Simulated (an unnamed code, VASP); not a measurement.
# H2CClF in two plane-wave programs, part 2 of 2

Wanted: the spread between two codes on one cell, functional and k mesh. The cell is taken from a series of runs on this material, whose earlier steps may have relaxed, scaled, displaced or heated it; both programs get it as it stands.

VASP 6.6.1 and the unnamed code.

So far. Step 3 (VASP: single point, PBE): The run ends at a pressure of 2.23 GPa, with forces up to 0.90 eV/Å.

### Step 5. The unnamed code: single point, LDA

Level of this step: the unnamed code beside VASP: Kohn-Sham DFT, plane waves, LDA (unnamed code).

With cell and atoms fixed, the geometry can't cause a difference; cores, projectors, grids and the points listed under the comparison can.

The cell is taken from a series of runs on this material, whose earlier steps may have relaxed, scaled, displaced or heated it; both programs get it as it stands.

Contents of input.yaml:

```yaml
crystal:
  lattice:
    - [5.0206, 0.0, 0.0]
    - [0.0, 4.1477, 0.0]
    - [-2.1143188253, 0.0, 6.4288463713]
  atoms:
    - { symbol: Cl, position: [0.8301, 0.5061, 0.6339] }
    - { symbol: Cl, position: [0.1699, 0.0061, 0.3661] }
    - { symbol: F, position: [0.7372, 0.4575, 0.986] }
    - { symbol: F, position: [0.2628, 0.9575, 0.014] }
    - { symbol: C, position: [0.6494, 0.6398, 0.8084] }
    - { symbol: C, position: [0.3506, 0.1398, 0.1916] }
    - { symbol: H, position: [0.428, 0.606, 0.735] }
    - { symbol: H, position: [0.572, 0.106, 0.265] }
    - { symbol: H, position: [0.708, 0.8911, 0.85] }
    - { symbol: H, position: [0.292, 0.3911, 0.15] }
kpoints:
  mp_grid: { grid: [5, 6, 4] }
scf:
  occupations: { method: fixed }
hamiltonian:
  xc: lda
  pseudopotentials: { kind: paw }
output:
  optics:
    e_range: [0, 14]
    de: 0.05
    sigma: 0.1
    nscf_kmesh: { grid: [6, 6, 4] }
    bands: { spectra_wanted_up_to: 14 }
```

Run with:

```console
dft run input.yaml --threads 4 --pin off --max-ram 8192MiB --backend cpu --events-out ev --progress --plain --runs-dir out
```

Numbers of over 12 decimals in the logs are rounded to 6 here.

What it wrote:

```text
[...]
Crystal: 10 atoms, lattice volume = 133.874 Å³
Basis set: ecut = 420 eV, 2603 PW (Γ)
Bands: 30, of which v1, the nominal top of the filled ones, is band 20 counted from 1 (19 counted from 0)
Symmetry: 2 space group operations
[...]
k-points: 44 of 120 (time reversal used)
[...]
--- Band table (eV; the first three rows and the last of 44) ---
  k-point 0: bands = [... 16 lower, -1.6509, -1.5671, -1.5439, -1.0808, 5.2595, 5.6390, 5.8517, 7.2296, ... 6 higher]
  k-point 1: bands = [... 16 lower, -1.7187, -1.5345, -1.4750, -1.0936, 5.2875, 5.5068, 6.0134, 6.9690, ... 6 higher]
  k-point 2: bands = [... 16 lower, -1.7407, -1.5290, -1.4162, -1.1103, 5.3610, 5.3779, 6.1702, 6.7065, ... 6 higher]
  k-point 43: bands = [... 16 lower, -1.6641, -1.6641, -0.8681, -0.8681, 5.5348, 5.5348, 6.5679, 6.5679, ... 6 higher]
[key lines of the parts left out:]
SCF converged after 10 iterations
Free energy (F): -4224.040621 eV
Fermi energy:    -0.857197 eV
```

The job ended after 65 s (4 threads of Arm Neoverse V1, shared host; peak memory 1.5 GiB).

### Step 6. VASP: single point, LDA

The same cell, functional (in two slightly different forms) and mesh now go to VASP, with its own data sets.

Contents of INCAR:

```
SYSTEM = H2CClF
PREC = Accurate
ENCUT = 520
EDIFF = 1E-06
NELM = 120
ISMEAR = 0
SIGMA = 0.01
LREAL = .FALSE.
ALGO = Normal
GGA = PW92
NBANDS = 30
LORBIT = 11
LWAVE = .FALSE.
LCHARG = .FALSE.
ISIF = 2
LASPH = .TRUE.
GGA_COMPAT = .FALSE.
EFERMI = MIDGAP
KPAR = 2
```

Contents of POSCAR:

```
H2CClF
1.0
    5.0206000000      0.0000000000      0.0000000000
    0.0000000000      4.1477000000      0.0000000000
   -2.1143188253      0.0000000000      6.4288463713
Cl F C H
2 2 2 4
Direct
    0.8301000000      0.5061000000      0.6339000000
    0.1699000000      0.0061000000      0.3661000000
    0.7372000000      0.4575000000      0.9860000000
    0.2628000000      0.9575000000      0.0140000000
    0.6494000000      0.6398000000      0.8084000000
    0.3506000000      0.1398000000      0.1916000000
    0.4280000000      0.6060000000      0.7350000000
    0.5720000000      0.1060000000      0.2650000000
    0.7080000000      0.8911000000      0.8500000000
    0.2920000000      0.3911000000      0.1500000000
```

Contents of KPOINTS:

```
Automatic mesh
0
Gamma
5 6 4
0 0 0
```

The projector-augmented-wave data sets are Cl, F, C and H (LDA family, release 64).

Run with:

```console
mpirun -np 2 vasp_std
```

What it wrote:

```text
[banner, memory and clock lines left out]
running    2 mpi-ranks, on    1 nodes
[...]
|                                                                             |
|               ----> ADVICE to this user running VASP <----                  |
|                                                                             |
|     You enforced a specific xc type in the INCAR file but a different       |
|     [... a line on the potential file left out ...]
|     I HOPE YOU KNOW WHAT YOU ARE DOING!                                     |
|                                                                             |

 LDA part: xc-table for (Slater(with rela. corr.)+PW92), standard interpolation
 POSCAR, INCAR and KPOINTS ok, starting setup
[...]
entering main loop
       N       E                     dE             d eps       ncg     rms          rms(c)
DAV:   1     0.228840819894E+03    0.22884E+03   -0.19421E+04  2640   0.118E+03
DAV:   2    -0.333042673764E+02   -0.26215E+03   -0.25490E+03  3316   0.257E+02
DAV:   3    -0.515275888947E+02   -0.18223E+02   -0.18130E+02  3466   0.732E+01
DAV:   4    -0.517348507033E+02   -0.20726E+00   -0.20704E+00  3390   0.894E+00
[...]
DAV:  12    -0.489248067132E+02   -0.35136E-05   -0.31306E-05  3442   0.383E-02    0.165E-02
DAV:  13    -0.489248117587E+02   -0.50455E-05   -0.47069E-06  3032   0.126E-02    0.422E-03
DAV:  14    -0.489248119687E+02   -0.20998E-06   -0.60455E-07  2458   0.643E-03
   1 F= -.48924812E+02 E0= -.48924812E+02  d E =0.000000E+00
```

Hardware: 2 MPI ranks of AMD EPYC 7B13 (Zen 3), shared host.

OUTCAR, selected parts (step 6):

```text
  Total       -0.7437251     -0.6730687     -1.0101602      0.0000000      0.0000000      1.3965727
  in kB       -8.9007584     -8.0551562    -12.0894022      0.0000000      0.0000000     16.7139120
  external PRESSURE =      -9.6817723 kB  Pullay stress =       0.0000000 kB

 POSITION                                       TOTAL-FORCE (eV/Angst)
 -----------------------------------------------------------------------------------
      2.82733      2.09915      4.07525        -0.328189      0.159343      0.206260
      0.07895      0.02530      2.35360         0.328189      0.159343     -0.206260
      1.61647      1.89757      6.33884        -0.054170     -0.160376      0.093306
      1.28981      3.97142      0.09000         0.054170     -0.160376     -0.093306
      1.55116      2.65370      5.19708         1.082847     -0.058184      0.157156
      1.35512      0.57985      1.23177        -1.082847     -0.058184     -0.157156
      0.59479      2.51351      4.72520        -0.753051     -0.152632     -0.434762
      2.31149      0.43966      1.70364         0.753051     -0.152632      0.434762
      1.75741      3.69602      5.46452         0.089769      0.211848     -0.050945
      1.14887      1.62217      0.96433        -0.089769      0.211848      0.050945
 -----------------------------------------------------------------------------------
    total drift:                               -0.000000     -0.001416     -0.000001

  FREE ENERGIE OF THE ION-ELECTRON SYSTEM (eV)
  ---------------------------------------------------
  free  energy   TOTEN  =       -48.9248119687 eV

  energy  without entropy=      -48.9248119687  energy(sigma->0) =      -48.92481197

[... 2 parts as in an earlier step ...]

[... 1 further part left out ...]
[key lines of the parts left out:]
E-fermi :   0.8967
```

The run ends at a pressure of -0.97 GPa, with forces up to 1.1 eV/Å.

### Step 7. Comparison

What differs besides the data sets and the points named for the pairs above, as far as they apply: VASP's log shows a relativistic correction to its local exchange, the unnamed code's none. Total energies have different zeros and are not compared.

The two programs side by side:

| quantity | unnamed code | VASP | difference |
| --- | --- | --- | --- |
| gap on the k mesh (eV) | 5.818 | 5.855 | -0.036 |

A gap on the mesh is an upper bound, since the band edges may lie between its points.

### Step 8. What came out

| Quantity | Value |
| --- | --- |
| difference in gap on the k mesh (single point, PBE) | -0.042 eV |
| difference in gap on the k mesh (single point, LDA) | -0.036 eV |

The difference in gap on the k mesh is -0.042 eV (single point, PBE), within the 0.08 eV picked in this series as the mark of a large difference. How closely two codes agree says nothing of how well the functional describes the real material.

[Lines on the potential files, build, host, timing and source positions are cut from VASP's logs without a mark.]

[Logs are printed without paths, hosts, clocks, repeated set-up lines and the standing remarks that a program may print on its own settings, such as how far it seeks lower states.]

[Hosts, paths, dates, database ids (printed as entryN), source tags and the programs' standing remarks are cut or masked in the printed files.]

[VASP runs that did not converge can be left out without a line of their own.]
